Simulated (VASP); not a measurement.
# TaRu (P4mm) in VASP: further runs

The runs below take TaRu through single point, with PBEsol.

All numbers are computed with VASP 6.6.1; they aren't measurements. Logs are shortened: lines on timing, memory, paths and dates and some standing lists are left out, and cuts for length are marked.

**1. The cell of the first run**

It takes space group P4mm (No. 99, tetragonal). Conventional cell: a = 3.053 Å, b = 3.053 Å, c = 3.389 Å, α = 90.00°, β = 90.00°, γ = 90.00°. Ta (site symmetry 4mm) has 8 Ru at 2.47 to 3.08 Å and 6 Ta at 3.05 to 3.39 Å within 3.4 Å. Ru (site symmetry 4mm) has 8 Ta at 2.47 to 3.08 Å and 6 Ru at 3.05 to 3.39 Å within 3.4 Å.

**2. Single point, PBEsol (all Ta atoms moved -0.500 Å, as atom 1 along Cartesian [0 0 1])**

File INCAR:

```
SYSTEM = TaRu
PREC = Accurate
ENCUT = 520
EDIFF = 1E-7
ISMEAR = 0
SIGMA = 0.15
LREAL = .FALSE.
LASPH = .TRUE.
NELM = 80
ALGO = Fast
ISIF = 2
LWAVE = .FALSE.
LCHARG = .TRUE.
GGA = PS
LELF = .TRUE.
LVHAR = .TRUE.
NBANDS = 20
```

File KPOINTS:

```
Automatic mesh
0
G
  16 16 14
  0 0 0
```

File POSCAR:

```
TaRu
1.0
    3.0530000000      0.0000000000      0.0000000000
    0.0000000000      3.0530000000      0.0000000000
    0.0000000000      0.0000000000      3.3890000000
Ta Ru
1 1
Direct
    0.5000000000      0.5000000000      0.3524638536
    0.0000000000      0.0000000000      0.0000000000
```

Potentials or basis: VASP PAW PBE potentials, release 64 (Ta_pv, Ru_pv).

Command:

```sh
> cat potpaw_PBE.64/Ta_pv/POTCAR potpaw_PBE.64/Ru_pv/POTCAR > POTCAR
> mpirun -np 1 vasp_std > vasp.out
```

OUTCAR:

```text
SYSTEM = TaRu
   PREC = Accurate
   ENCUT = 520
   EDIFF = 1E-7
   ISMEAR = 0
   LREAL = .FALSE.
   LASPH = .TRUE.
   NELM = 80
   ISIF = 2
   GGA = PS

 ion  position               nearest neighbor table
   1  0.500  0.500  0.352-   2 2.47   2 2.47   2 2.47   2 2.47   2 3.08   2 3.08   2 3.08   2 3.08

   2  0.000  0.000  0.000-   1 2.47   1 2.47   1 2.47   1 2.47   1 3.08   1 3.08   1 3.08   1 3.08

  LATTYP: Found a simple tetragonal cell.
 ALAT       =     3.0530000000
 C/A-ratio  =     1.1100556829

  Lattice vectors:

 A1 = (   3.0530000000,   0.0000000000,   0.0000000000)
 A2 = (   0.0000000000,   3.0530000000,   0.0000000000)
 A3 = (   0.0000000000,   0.0000000000,   3.3890000000)

Analysis of symmetry for initial positions (statically):
=====================================================================
 Subroutine PRICEL returns:
 Original cell was already a primitive cell.

 Routine SETGRP: Setting up the symmetry group for a
 simple tetragonal supercell.

 Subroutine GETGRP returns: Found  8 space group operations
 (whereof  8 operations were pure point group operations)
 out of a pool of 16 trial point group operations.

The static configuration has the point symmetry C_4v.

Analysis of symmetry for dynamics (positions and initial velocities):
=====================================================================
 Subroutine PRICEL returns:
 Original cell was already a primitive cell.

 Routine SETGRP: Setting up the symmetry group for a
 simple tetragonal supercell.

 Subroutine GETGRP returns: Found  8 space group operations
 (whereof  8 operations were pure point group operations)
 out of a pool of 16 trial point group operations.

The dynamic configuration has the point symmetry C_4v.

 Subroutine INISYM returns: Found  8 space group operations
 (whereof  8 operations are pure point group operations),
 and found     1 'primitive' translations

----------------------------------------------------------------------------------------

                                     Primitive cell

  volume of cell :      31.5882

  direct lattice vectors                    reciprocal lattice vectors
     3.053000000  0.000000000  0.000000000     0.327546675  0.000000000  0.000000000
     0.000000000  3.053000000  0.000000000     0.000000000  0.327546675  0.000000000
     0.000000000  0.000000000  3.389000000     0.000000000  0.000000000  0.295072293

  length of vectors
     3.053000000  3.053000000  3.389000000     0.327546675  0.327546675  0.295072293

[... 79 lines left out ...]
   NELM   =     80;   NELMIN=  2; NELMDL= -5     # of ELM steps
   EDIFF  = 0.1E-06   stopping-criterion for ELM
   LREAL  =      F    real-space projection
   EDIFFG = 0.1E-05   stopping-criterion for IOM
   NSW    =      0    number of steps for IOM
   IBRION =     -1    ionic relax: 0-MD 1-quasi-New 2-CG
   NFREE  =      0    steps in history (QN), initial steepest desc. (CG)
   ISIF   =      2    stress and relaxation
   ISYM   =      2    0-nonsym 1-usesym 2-fastsym
   POTIM  = 0.5000    time-step for ionic-motion
   TEBEG  =    0.0;   TEEND  =   0.0 temperature during run
   PSTRESS=    0.0 pullay stress
   NELECT =      25.0000    total number of electrons
   NUPDOWN=      -1.0000    fix difference up-down
   EMIN   =  10.00;   EMAX   =-10.00  energy-range for DOS
   EFERMI =   0.00;   METHOD = LEGACY
   ISMEAR =     0;   SIGMA  =   0.15  broadening in eV -4-tet -1-fermi 0-gaus
   EFERMI_NEDOS =   21; number of points for ismear=-14 and -15
   IALGO  =     68    algorithm
   IMIX   =      4    mixing-type and parameters
     AMIX     =   0.40;   BMIX     =  1.00
     AMIX_MAG =   1.60;   BMIX_MAG =  1.00
  volume/ion in A,a.u.               =      15.79       106.58
  Fermi-wavevector in a.u.,A,eV,Ry     =   1.514304  2.861620 31.199751  2.293117
  Thomas-Fermi vector in A             =   2.623980
   LORBIT       =      0    0 simple, 1 ext, 2 COOP (PROOUT), +10 PAW based schemes
   GGA     = PS    functional components
   LHFCALC =     F    Hartree Fock is set to
   AEXX    =    0.0000 exact exchange contribution
   IVDW    =     0    specifies the selected vdW correction
   LEPSILON=     F    determine dielectric tensor
   LRPA    =     F    only Hartree local field effects (RPA)
 non-spin polarized calculation
 RMM-DIIS sequential band-by-band and
 Gauss-broadening in eV      SIGMA  =   0.15
  energy-cutoff  :      520.00
  volume of cell :       31.59
 maximum number of plane-waves:       870
 NGX is ok and might be reduce to    24
   NGX = 11   NGY = 11   NGZ = 13

 number of electron      25.0000008 magnetization

 Free energy of the ion-electron system (eV)
  ---------------------------------------------------
  ext. energy  EPLUGINS =         0.00000000
  ---------------------------------------------------
  free energy    TOTEN  =       -22.45458406 eV

  energy without entropy =      -22.42664182  energy(sigma->0) =      -22.44061294

 E-fermi :   9.0938     XC(G=0): -13.2976

 val. band max:        9.0872062534   @ k =   0.3750   0.0625   0.0714
 cond. band min:       9.0956382642   @ k =   0.4375   0.3125   0.0000
 fundamental gap:      0.0084320108
 Fermi energy:         9.0938279026

 k-point     1 :       0.0000    0.0000    0.0000
  band No.  band energies     occupation
      1     -33.8737      2.00000
      2     -33.8737      2.00000
      3     -33.7082      2.00000
      4     -25.4420      2.00000
      5     -25.2848      2.00000
      6     -25.2848      2.00000
[... 541 lines left out ...]
     19      20.7314      0.00000
     20      21.2151      0.00000

 [... further k-points ...]

------------------------ aborting loop because EDIFF is reached ----------------------------------------

  FORCE on cell =-STRESS in cart. coord.  units (eV):
  Direction    XX          YY          ZZ          XY          YZ          ZX
  --------------------------------------------------------------------------------------
  -------------------------------------------------------------------------------------
  Total        4.0797324      4.0797324      1.7990564      0.0000000      0.0000000     -0.0000000
  in kB      206.9269615    206.9269615     91.2494354      0.0000000      0.0000000     -0.0000000
  external PRESSURE =     168.3677861 kB  Pullay stress =       0.0000000 kB

 VOLUME and BASIS-vectors are now :
 -----------------------------------------------------------------------------
  energy-cutoff  :      520.00
  volume of cell :       31.59
      direct lattice vectors                 reciprocal lattice vectors
     3.053000000  0.000000000  0.000000000     0.327546675  0.000000000  0.000000000
     0.000000000  3.053000000  0.000000000     0.000000000  0.327546675  0.000000000
     0.000000000  0.000000000  3.389000000     0.000000000  0.000000000  0.295072293

 POSITION                                       TOTAL-FORCE (eV/Angst)
 -----------------------------------------------------------------------------------
      1.52650      1.52650      1.19450         0.000000      0.000000      3.498176
      0.00000      0.00000      0.00000         0.000000      0.000000     -3.498176
 -----------------------------------------------------------------------------------
    total drift:                                0.000000      0.000000     -0.000213

  FREE ENERGIE OF THE ION-ELECTRON SYSTEM (eV)
  ---------------------------------------------------
  free  energy   TOTEN  =       -22.4545840614 eV

  energy  without entropy=      -22.4266418167  energy(sigma->0) =      -22.44061294
```

Run time: 2.2 min. Hardware: 1 thread of Intel Xeon Platinum 8488C (Sapphire Rapids), shared host; peak memory 0.33 GiB.

Results:

```yaml
Free_energy: -22.4546 eV
Pressure: 16.8 GPa
Largest_force: 3.498 eV/Å
Band_gap_on_the_k_mesh: zero (an odd number of electrons rules out a gap without spin polarisation)
```

Forces in eV/Å, atoms in the order of the input:
```
Ta   0.000  0.000  3.498
Ru   0.000  0.000 -3.498
```

Stress tensor (GPa, compression positive):
```
20.69  0.00  0.00
 0.00 20.69  0.00
 0.00  0.00  9.12
```

Caveat: the cell differs from its parent crystal (all Ta atoms moved -0.500 Å, as atom 1 along Cartesian [0 0 1]); the cell stands under pressure; the PAW data sets were made with another functional, which shifts forces and pressure a little; spin-orbit coupling is left out, which moves the levels of the heavy elements.

**3. Single point, PBEsol (all Ta atoms moved +0.375 Å, as atom 1 along Cartesian [0 0 1])**

File INCAR:

```
SYSTEM = TaRu
  ALGO = Fast
  EDIFF = 1E-6
  ENCUT = 520
  GGA = PS
  ISIF = 2
  ISMEAR = 0
  LASPH = .True.
  LCHARG = .False.
  LREAL = .False.
  LWAVE = .False.
  NBANDS = 20
  NELM = 60
  PREC = Accurate
  SIGMA = 0.15
```

File KPOINTS:

```
k-points
0
Gamma
  16 16 14
  0 0 0
```

POSCAR: that of step 2 with these lines changed.

```diff
@@ -8,3 +8,3 @@
 Direct
-    0.5000000000      0.5000000000      0.3524638536
+    0.5000000000      0.5000000000      0.6106521098
     0.0000000000      0.0000000000      0.0000000000
```

Potentials or basis: VASP PAW PBE potentials, release 64 (Ta_pv, Ru_pv).

Command:

```sh
> cat potpaw_PBE.64/Ta_pv/POTCAR potpaw_PBE.64/Ru_pv/POTCAR > POTCAR
> mpirun -np 1 vasp_std > vasp.out
```

It took 96 s on 1 thread of Intel Xeon Platinum 8488C (Sapphire Rapids), shared host; peak memory 0.32 GiB.

It converged, with:

- Free energy: -22.8482 eV
- Pressure: 7.1 GPa
- Largest force: 2.755 eV/Å
- Band gap on the k mesh: zero (an odd number of electrons rules out a gap without spin polarisation)

Forces on the atoms (eV/Å):
```
Ta   0.000  0.000 -2.755
Ru   0.000  0.000  2.755
```

Stress tensor (GPa, compression positive):
```
7.69 0.00 0.00
0.00 7.69 0.00
0.00 0.00 6.05
```

Levels at points of the mesh, in eV from the Fermi level:
```csv
k point,band 10,band 11,band 12,band 13,band 14,band 15
"(0.00, 0.00, 0.00)",-2.10,-2.10,-2.09,0.59,0.93,3.88
"(0.50, 0.00, 0.00)",-3.99,-2.60,-2.16,-0.13,0.68,1.57
"(0.50, 0.50, 0.00)",-4.06,0.09,0.64,1.47,1.47,2.29
"(0.00, 0.00, 0.50)",-1.81,-1.81,-1.65,-1.24,-0.55,0.92
"(0.50, 0.00, 0.50)",-3.62,-0.59,-0.26,0.03,1.62,2.26
"(0.50, 0.50, 0.50)",-3.05,-2.36,-2.36,-0.29,0.12,3.96
```

Caveat: the cell differs from its parent crystal (all Ta atoms moved +0.375 Å, as atom 1 along Cartesian [0 0 1]); the cell stands under pressure; the PAW data sets were made with another functional, which shifts forces and pressure a little; spin-orbit coupling is left out, which moves the levels of the heavy elements.

**4. Single point, PBEsol (all Ta atoms moved -0.250 Å, as atom 1 along Cartesian [0 0 1])**

File INCAR:

```
SYSTEM = TaRu
  PREC = Accurate
  ENCUT = 520
  EDIFF = 1E-6
  ISMEAR = 0
  SIGMA = 0.15
  LREAL = .FALSE.
  LASPH = .TRUE.
  NELM = 80
  ALGO = Fast
  ISIF = 2
  LWAVE = .FALSE.
  LCHARG = .TRUE.
  GGA = PS
  LELF = .TRUE.
  LVHAR = .TRUE.
  NBANDS = 20
```

File KPOINTS:

```
regular mesh
0
G
  16 16 14
  0 0 0
```

POSCAR: that of step 3 with these lines changed.

```diff
@@ -8,3 +8,3 @@
 Direct
-    0.5000000000      0.5000000000      0.6106521098
+    0.5000000000      0.5000000000      0.4262319268
     0.0000000000      0.0000000000      0.0000000000
```

Command:

```sh
> cat potpaw_PBE.64/Ta_pv/POTCAR potpaw_PBE.64/Ru_pv/POTCAR > POTCAR
> mpirun -np 1 vasp_std > vasp.out
```

Wall time 95 s (1 thread of Intel Xeon Platinum 8488C (Sapphire Rapids), shared host); peak memory 0.33 GiB.

The run converged. Its results:

- Free energy: -23.1204 eV
- Pressure: 0.2 GPa
- Largest force: 1.607 eV/Å
- Band gap on the k mesh: zero (an odd number of electrons rules out a gap without spin polarisation)

Forces on the atoms (eV/Å):
```
Ta   0.000  0.000  1.607
Ru   0.000  0.000 -1.607
```

Stress tensor (GPa, compression positive):
```
-0.34  0.00  0.00
 0.00 -0.34  0.00
 0.00  0.00  1.33
```

Levels at points of the mesh, in eV from the Fermi level:
```
           k point  band 8  band 9  band 10  band 11  band 12  band 13  band 14  band 15  band 16  band 17
(0.00, 0.00, 0.00)   -5.87   -5.75    -2.26    -2.26    -1.79     0.64     1.16     4.17     4.17     4.54
(0.50, 0.00, 0.00)   -4.37   -3.95    -3.52    -2.32    -1.77    -0.91    -0.02     1.17     1.59     2.88
(0.50, 0.50, 0.00)   -5.74   -4.35    -4.35     0.15     0.90     1.39     1.39     2.64     3.96     3.96
(0.00, 0.00, 0.50)   -4.80   -4.58    -1.84    -1.84    -1.84    -1.24    -0.33     0.85     0.85     3.41
(0.50, 0.00, 0.50)   -5.82   -3.60    -3.54    -0.74     0.01     0.20     1.21     1.70     4.13     4.47
(0.50, 0.50, 0.50)   -3.39   -3.39    -3.16    -2.50    -2.50    -0.32     0.19     3.84     5.18     7.26
```

Caveat: the cell differs from its parent crystal (all Ta atoms moved -0.250 Å, as atom 1 along Cartesian [0 0 1]); the PAW data sets were made with another functional, which shifts forces and pressure a little; spin-orbit coupling is left out, which moves the levels of the heavy elements.

**5. Overview**

```csv
cell,further INCAR settings,gap on the mesh (eV),pressure (GPa),largest force (eV/Å)
"as given, atomic positions A",ALGO = Fast; EDIFF = 1e-07; NBANDS = 20,none,16.8,3.50
"as given, atomic positions B",ALGO = Fast; EDIFF = 1e-06; NBANDS = 20,none,7.1,2.76
"as given, atomic positions C",ALGO = Fast; EDIFF = 1e-06; NBANDS = 20,none,0.2,1.61
```

Alike in all rows: task single point; level PBEsol; potentials or basis VASP PAW PBE potentials, release 64 (Ta_pv, Ru_pv); no spin polarisation; k mesh 16 × 16 × 14; cutoff (eV) 520; smearing gaussian 0.15 eV.

Caveats: the PAW data sets were made with another functional, which shifts forces and pressure a little; spin-orbit coupling is left out, which moves the levels of the heavy elements; the cell stands under pressure (at least some runs).

Total energies depend on the potentials used, so only differences within one code and one set of settings carry meaning.
